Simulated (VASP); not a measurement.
# Li3ClO (Pm-3m) in VASP: further runs

One crystal, Li3ClO, is run at these levels: PBEsol, LDA; tasks: Born charges and dielectric tensor, phonons.

Program: VASP 6.6.1. These are calculated values, not measurements. Logs are shortened: lines on timing, memory, paths and dates and some standing lists are left out, and cuts for length are marked.

## Step 1: Starting point

Symmetry: Pm-3m, No. 221, cubic system. Conventional cell: a = 3.908 Å, b = 3.908 Å, c = 3.908 Å, α = 90.00°, β = 90.00°, γ = 90.00°. Cl (site symmetry m-3m) is surrounded by 12 Li at 2.76 Å. O (site symmetry m-3m) has 6 Li at 1.95 Å as nearest neighbours. Li (site symmetry 4/mmm) is surrounded by 2 O at 1.95 Å.

The cell comes from a database or a generator and needn't be the stable form of this composition.

## Step 2: Born charges and dielectric tensor, PBEsol

INCAR

```
PREC = Accurate ; ENCUT = 520
EDIFF = 1E-8 ; ISMEAR = 0
SIGMA = 0.02 ; LREAL = False
LASPH = True ; NELM = 60
ALGO = Fast ; ISIF = 2
LWAVE = False ; LCHARG = False
GGA = PS ; LEPSILON = True
KPAR = 4
```

KPOINTS

```
regular mesh
0
Gamma
  8 8 8
```

POSCAR

```
Li3ClO
1.0
    3.9083370000      0.0000000000      0.0000000000
    0.0000000000      3.9083370000      0.0000000000
    0.0000000000      0.0000000000      3.9083370000
Cl O Li
1 1 3
Direct
    0.0000000000      0.0000000000      0.0000000000
    0.5000000000      0.5000000000      0.5000000000
    0.5000000000      0.5000000000      0.0000000000
    0.5000000000      0.0000000000      0.5000000000
    0.0000000000      0.5000000000      0.5000000000
```

Potentials or basis: VASP PAW PBE potentials, release 64 (Cl, O, Li_sv).

Command:

```bash
cat potpaw_PBE.64/Cl/POTCAR potpaw_PBE.64/O/POTCAR potpaw_PBE.64/Li_sv/POTCAR > POTCAR
mpirun -np 4 vasp_std > vasp.out
```

OUTCAR:

```text
PREC = Accurate
   ENCUT = 520
   EDIFF = 1E-8
   ISMEAR = 0
   LREAL = False
   LASPH = True
   NELM = 60
   ISIF = 2
   GGA = PS
   LEPSILON = True

 ion  position               nearest neighbor table
   1  0.000  0.000  0.000-
   2  0.500  0.500  0.500-   3 1.95   4 1.95   5 1.95   3 1.95   4 1.95   5 1.95
   3  0.500  0.500  0.000-   2 1.95   2 1.95
   4  0.500  0.000  0.500-   2 1.95   2 1.95
   5  0.000  0.500  0.500-   2 1.95   2 1.95

  LATTYP: Found a simple cubic cell.
 ALAT       =     3.9083370000

  Lattice vectors:

 A1 = (   3.9083370000,   0.0000000000,   0.0000000000)
 A2 = (   0.0000000000,   3.9083370000,   0.0000000000)
 A3 = (   0.0000000000,   0.0000000000,   3.9083370000)

Analysis of symmetry for initial positions (statically):
=====================================================================
 Subroutine PRICEL returns:
 Original cell was already a primitive cell.

 Routine SETGRP: Setting up the symmetry group for a
 simple cubic supercell.

 Subroutine GETGRP returns: Found 48 space group operations
 (whereof 48 operations were pure point group operations)
 out of a pool of 48 trial point group operations.

The static configuration has the point symmetry O_h .

Analysis of symmetry for dynamics (positions and initial velocities):
=====================================================================
 Subroutine PRICEL returns:
 Original cell was already a primitive cell.

 Routine SETGRP: Setting up the symmetry group for a
 simple cubic supercell.

 Subroutine GETGRP returns: Found 48 space group operations
 (whereof 48 operations were pure point group operations)
 out of a pool of 48 trial point group operations.

The dynamic configuration has the point symmetry O_h .

 Subroutine INISYM returns: Found 48 space group operations
 (whereof 48 operations are pure point group operations),
 and found     1 'primitive' translations

----------------------------------------------------------------------------------------

                                     Primitive cell

[... 604 lines left out ...]
      0.00000      1.95417      1.95417         0.000000      0.000000      0.000000
 -----------------------------------------------------------------------------------
    total drift:                                0.000000      0.000000      0.000000

  FREE ENERGIE OF THE ION-ELECTRON SYSTEM (eV)
  ---------------------------------------------------
  free  energy   TOTEN  =       -22.3006010968 eV

  energy  without entropy=      -22.3006010968  energy(sigma->0) =      -22.30060110

 HEAD OF MICROSCOPIC STATIC DIELECTRIC TENSOR (INDEPENDENT PARTICLE, excluding Hartree and local field effects)
 ------------------------------------------------------
           3.404114     0.000000     0.000000
           0.000000     3.404114     0.000000
          -0.000000     0.000000     3.404114
 ------------------------------------------------------

 Free energy of the ion-electron system (eV)
  ---------------------------------------------------
  ---------------------------------------------------
  free energy    TOTEN  =        -0.40219827 eV

  energy without entropy =       -0.40219827

------------------------ aborting loop because EDIFF is reached ----------------------------------------

--------------------------------------- Ionic step        2  -------------------------------------------

------------------------ aborting loop because EDIFF is reached ----------------------------------------

--------------------------------------- Ionic step        3  -------------------------------------------

 Free energy of the ion-electron system (eV)
  ---------------------------------------------------
  ---------------------------------------------------
  free energy    TOTEN  =        -0.40217211 eV

  energy without entropy =       -0.40217211

------------------------ aborting loop because EDIFF is reached ----------------------------------------

 PIEZOELECTRIC TENSOR FIELD DIRECTION 3  (e Angst)
 -----------------------------------------------------------------------------
    -0.00025  0.00000  0.00000           (  0.00000  0.00000  0.00000)
     0.00000 -0.00025 -0.00000           (  0.00000  0.00000 -0.00000)
     0.00000 -0.00000 -0.00096           (  0.00000 -0.00000 -0.00001)

 PIEZOELECTRIC TENSOR FIELD DIRECTION 3  (C/m^2)
 -----------------------------------------------------------------------------
    -0.00007  0.00000  0.00000
     0.00000 -0.00007 -0.00000
     0.00000 -0.00000 -0.00026

 MACROSCOPIC STATIC DIELECTRIC TENSOR (including local field effects in DFT)
 ------------------------------------------------------
           3.202056    -0.000000     0.000000
          -0.000000     3.202056    -0.000000
          -0.000000    -0.000000     3.202056
 ------------------------------------------------------

 PIEZOELECTRIC TENSOR (including local field effects)  for field in x, y, z        (e  Angst)
          XX          YY          ZZ          XY          YZ          ZX
  --------------------------------------------------------------------------------
  x     0.00000     0.00000     0.00000     0.00000     0.00000     0.00000
  y     0.00000     0.00000     0.00000     0.00000     0.00000     0.00000
  z     0.00000     0.00000     0.00000     0.00000     0.00000     0.00000

 PIEZOELECTRIC TENSOR (including local field effects)  for field in x, y, z        (C/m^2)
          XX          YY          ZZ          XY          YZ          ZX
  --------------------------------------------------------------------------------
  x     0.00000     0.00000     0.00000     0.00000     0.00000     0.00000
  y     0.00000     0.00000     0.00000     0.00000     0.00000     0.00000
  z     0.00000     0.00000     0.00000     0.00000     0.00000     0.00000

 BORN EFFECTIVE CHARGES (including local field effects) (in |e|, cummulative output)
 ---------------------------------------------------------------------------------
 ion    1
    1    -1.29045     0.00000     0.00000
    2    -0.00000    -1.29045     0.00000
    3    -0.00000     0.00000    -1.29045
 ion    2
    1    -1.99839     0.00000     0.00000
    2     0.00000    -1.99839    -0.00000
    3     0.00000    -0.00000    -1.99839
 ion    3
    1     1.14023     0.00000     0.00000
    2    -0.00000     1.14023     0.00000
    3     0.00000     0.00000     1.00838
 ion    4
    1     1.14023     0.00000    -0.00000
    2     0.00000     1.00838     0.00000
    3     0.00000    -0.00000     1.14023
 ion    5
    1     1.00838     0.00000     0.00000
    2    -0.00000     1.14023     0.00000
    3     0.00000     0.00000     1.14023
```

OSZICAR:

```text
N       E                     dE             d eps       ncg     rms          rms(c)
DAV:   1     0.134082037053E+03    0.13408E+03   -0.10885E+04  1050   0.151E+03
DAV:   2    -0.110396940585E+02   -0.14512E+03   -0.14211E+03  1309   0.339E+02
[... 13 lines left out ...]
RMM:  19    -0.402158060982E+00   -0.34331E-05   -0.11722E-06  4829   0.157E-03    0.177E-03
RMM:  20    -0.402162378777E+00   -0.43178E-05   -0.89548E-07  4992   0.111E-03    0.121E-03
RMM:  21    -0.402165709839E+00   -0.33311E-05   -0.47252E-07  5300   0.608E-04    0.109E-03
RMM:  22    -0.402167030208E+00   -0.13204E-05   -0.71886E-07  5242   0.373E-04    0.953E-04
RMM:  23    -0.402169216267E+00   -0.21861E-05   -0.25317E-07  5111   0.716E-04    0.495E-04
RMM:  24    -0.402172113630E+00   -0.28974E-05    0.11863E-07  5318   0.799E-04    0.874E-06
```

stdout:

```text
POSCAR found type information on POSCAR ClO Li
 POSCAR found :  3 types and       5 ions
 scaLAPACK will be used
 -----------------------------------------------------------------------------
|                                                                             |
|                                                                             |
|     You enforced a specific xc type in the INCAR file but a different       |
[... 39 lines left out ...]
  Direction:   1
 dielectric tensor                  component  1 :     3.202    -0.045     0.166
 Linear response to external field, progress :
  Direction:   2
 dielectric tensor                  component  2 :    -0.045     3.202     0.166
 Linear response to external field, progress :
  Direction:   3
 dielectric tensor                  component  3 :     0.060     0.061     3.202
 Born effective charges drift removed
```

Run time: 2.6 min. Hardware: 4 MPI ranks of Intel Xeon Platinum 8488C (Sapphire Rapids), shared host; peak memory 0.3 GiB.

Results:

```yaml
Band_gap_on_the_k_mesh: 4.61 eV, indirect (least direct gap 4.70 eV)
Electronic_dielectric_tensor_diagonal: 3.20
Born_charges_mean_of_the_diagonal: Cl -1.29; O -2.00; Li +1.10 e
```

Levels at points of the mesh, in eV from the valence-band top:
```
           k point  band 7  band 8  band 9  band 10  band 11  band 12  band 13  band 14  band 15
(0.00, 0.00, 0.00)   -2.98   -2.98   -0.51    -0.51    -0.51     4.61     6.92     6.92    11.57
(0.50, 0.00, 0.00)   -2.38   -2.38   -1.08    -1.08    -0.98     6.35     6.41     8.88     8.88
(0.50, 0.50, 0.00)   -3.93   -2.17   -0.87     0.00     0.00     4.70     6.68     7.84     7.84
(0.50, 0.50, 0.50)   -3.59   -3.59   -0.71    -0.71    -0.71     8.57     8.57     8.57     8.72
```

Electronic dielectric tensor:
```
3.20 0.00 0.00
0.00 3.20 0.00
0.00 0.00 3.20
```

Born effective charge tensors (e):
atom 1, Cl
```
-1.29  0.00  0.00
 0.00 -1.29  0.00
 0.00  0.00 -1.29
```
atom 2, O
```
-2.00  0.00  0.00
 0.00 -2.00  0.00
 0.00  0.00 -2.00
```
atom 3, Li
```
1.14 0.00 0.00
0.00 1.14 0.00
0.00 0.00 1.01
```
atom 4, Li
```
1.14 0.00 0.00
0.00 1.01 0.00
0.00 0.00 1.14
```
atom 5, Li
```
1.01 0.00 0.00
0.00 1.14 0.00
0.00 0.00 1.14
```

Caveat: the cutoff is under 1.25 times the usual one of these potentials, so pressure, stress and relaxed cells hold a basis-set (Pulay) error; the PAW data sets were made with another functional, which shifts forces and pressure a little. A k mesh can miss the band edges.

## Step 3: Phonons, PBEsol

POSCAR is that of step 2.

INCAR.step1

```
PREC = Accurate ; ENCUT = 600
EDIFF = 1E-8 ; ISMEAR = 0
SIGMA = 0.02 ; LREAL = False
LASPH = True ; NELM = 60
ALGO = Fast ; ISIF = 3
LWAVE = False ; LCHARG = False
GGA = PS ; IBRION = 2
NSW = 40 ; EDIFFG = -0.002
KPAR = 4
```

INCAR.step2

```
PREC = Accurate ; ENCUT = 600
EDIFF = 1E-8 ; ISMEAR = 0
SIGMA = 0.02 ; LREAL = False
LASPH = True ; NELM = 60
ALGO = Fast ; ISIF = 2
LWAVE = False ; LCHARG = False
GGA = PS ; IBRION = 8
NSW = 1 ; LEPSILON = True
KPAR = 4
```

KPOINTS is that of step 2.

Potentials or basis: VASP PAW PBE potentials, release 64 (Cl, O, Li_sv).

Command:

```bash
cat potpaw_PBE.64/Cl/POTCAR potpaw_PBE.64/O/POTCAR potpaw_PBE.64/Li_sv/POTCAR > POTCAR
cp INCAR.step1 INCAR
mpirun -np 4 vasp_std > vasp.out
cp CONTCAR POSCAR
cp INCAR.step2 INCAR
mpirun -np 4 vasp_std > vasp.out
```

OUTCAR:

```text
PREC = Accurate
   ENCUT = 600
   EDIFF = 1E-8
   ISMEAR = 0
   LREAL = False
   LASPH = True
   NELM = 60
   ISIF = 2
   GGA = PS
   IBRION = 8
   NSW = 1
   LEPSILON = True

 ion  position               nearest neighbor table
   1  0.000  0.000  0.000-
   2  0.500  0.500  0.500-   3 1.92   4 1.92   5 1.92   3 1.92   4 1.92   5 1.92
   3  0.500  0.500  0.000-   2 1.92   2 1.92
   4  0.500  0.000  0.500-   2 1.92   2 1.92
   5  0.000  0.500  0.500-   2 1.92   2 1.92

  LATTYP: Found a simple cubic cell.
[... 908 lines left out ...]
      0.000000  0.000000  0.000000     0.586347    0.383124    0.016838
      1.918867  1.918867  1.918867     0.397885    0.259982    0.011426
      1.918867  1.918867  0.000000     0.257585    0.168308    0.007354
      1.918867  0.000000  1.918867     0.257585    0.167327    0.007397
      0.000000  1.918867  1.918867     0.256084    0.168308    0.007397

--------------------------------------------------------------------------------------------------------

 MACROSCOPIC STATIC DIELECTRIC TENSOR IONIC CONTRIBUTION
 ------------------------------------------------------
          11.858060    -0.000000    -0.000000
          -0.000000    11.858060    -0.000000
          -0.000000    -0.000000    11.858060
 ------------------------------------------------------

 ELASTIC MODULI CONTR FROM IONIC RELAXATION (kBar)
 Direction    XX          YY          ZZ          XY          YZ          ZX
 --------------------------------------------------------------------------------
 XX           0.0000      0.0000      0.0000      0.0000      0.0000      0.0000
 YY           0.0000      0.0000      0.0000      0.0000      0.0000      0.0000
 ZZ           0.0000      0.0000      0.0000      0.0000      0.0000      0.0000
 XY           0.0000      0.0000      0.0000      0.0000      0.0000      0.0000
 YZ           0.0000      0.0000      0.0000      0.0000      0.0000      0.0000
 ZX           0.0000      0.0000      0.0000      0.0000      0.0000      0.0000
 --------------------------------------------------------------------------------

 PIEZOELECTRIC TENSOR IONIC CONTR  for field in x, y, z        (C/m^2)
          XX          YY          ZZ          XY          YZ          ZX
  --------------------------------------------------------------------------------
  x     0.00000     0.00000     0.00000     0.00000     0.00000     0.00000
  y     0.00000     0.00000     0.00000     0.00000     0.00000     0.00000
  z     0.00000     0.00000     0.00000     0.00000     0.00000     0.00000
```

OUTCAR.step1:

```text
PREC = Accurate
   ENCUT = 600
   EDIFF = 1E-8
   ISMEAR = 0
   LREAL = False
   LASPH = True
   NELM = 60
[... 780 lines left out ...]
  -------------------------------------------------------------------------------------
  Total        0.0003245      0.0003245      0.0003245      0.0000000      0.0000000     -0.0000000
  in kB        0.0091990      0.0091990      0.0091990      0.0000000      0.0000000     -0.0000000
  external PRESSURE =       0.0091990 kB  Pullay stress =       0.0000000 kB
[... 20 lines left out ...]
  FREE ENERGIE OF THE ION-ELECTRON SYSTEM (eV)
  ---------------------------------------------------
  free  energy   TOTEN  =       -22.3328152262 eV

  energy  without entropy=      -22.3328152262  energy(sigma->0) =      -22.33281523

 reached required accuracy - stopping structural energy minimisation
```

Run time: 3.6 min. Hardware: 4 MPI ranks of Intel Xeon Platinum 8488C (Sapphire Rapids), shared host; peak memory 0.54 GiB.

What came out:

| Quantity | Value |
| --- | --- |
| Relaxed volume | 11.30 Å³/atom |
| Relaxed cell | a = 3.838 Å, b = 3.838 Å, c = 3.838 Å, α = 90.00°, β = 90.00°, γ = 90.00° |
| Space group after relaxing (to 0.05 Å) | Pm-3m (No. 221) |
| Electronic dielectric tensor (diagonal) | 3.25 |
| Born charges (mean of the diagonal) | Cl -1.26; O -2.02; Li +1.09 e |
| Highest phonon frequency at Γ, LO-TO splitting left out | 579 cm⁻¹ |

Step by step:
| step | energy change (eV) | largest force (eV/Å) | pressure (GPa) | volume (Å³) |
| --- | --- | --- | --- | --- |
| 1 | 0.0000 | 0.0000 | -2.73 | 59.70 |
| 2 | -0.0222 | 0.0000 | -1.33 | 57.96 |
| 3 | -0.0283 | 0.0000 | -0.06 | 56.59 |
| 4 | -0.0283 | 0.0000 | 0.00 | 56.52 |

Final structure:
```
Cl O Li
1.0
     3.83773    0.00000    0.00000
     0.00000    3.83773    0.00000
     0.00000    0.00000    3.83773
Cl O Li
1 1 3
Direct
  0.00000 0.00000 0.00000
  0.50000 0.50000 0.50000
  0.50000 0.50000 0.00000
  0.50000 0.00000 0.50000
  0.00000 0.50000 0.50000
```

Phonon frequencies in cm⁻¹ (negative: imaginary):
```
              q point                                               frequencies
(0.000, 0.000, 0.000)  -4 -4 -4 151 151 151 228 228 228 372 372 372 579 579 579
```

Electronic dielectric tensor:
```
3.25 0.00 0.00
0.00 3.25 0.00
0.00 0.00 3.25
```

Born effective charge tensors (e):
atom 1, Cl
```
-1.26  0.00  0.00
 0.00 -1.26  0.00
 0.00  0.00 -1.26
```
atom 2, O
```
-2.02  0.00  0.00
 0.00 -2.02  0.00
 0.00  0.00 -2.02
```
atom 3, Li
```
1.15 0.00 0.00
0.00 1.15 0.00
0.00 0.00 0.98
```
atom 4, Li
```
1.15 0.00 0.00
0.00 0.98 0.00
0.00 0.00 1.15
```
atom 5, Li
```
0.98 0.00 0.00
0.00 1.15 0.00
0.00 0.00 1.15
```

Caveat: the cutoff is under 1.25 times the usual one of these potentials, so pressure, stress and relaxed cells hold a basis-set (Pulay) error; the PAW data sets were made with another functional, which shifts forces and pressure a little.

[end of part 1 of 3]
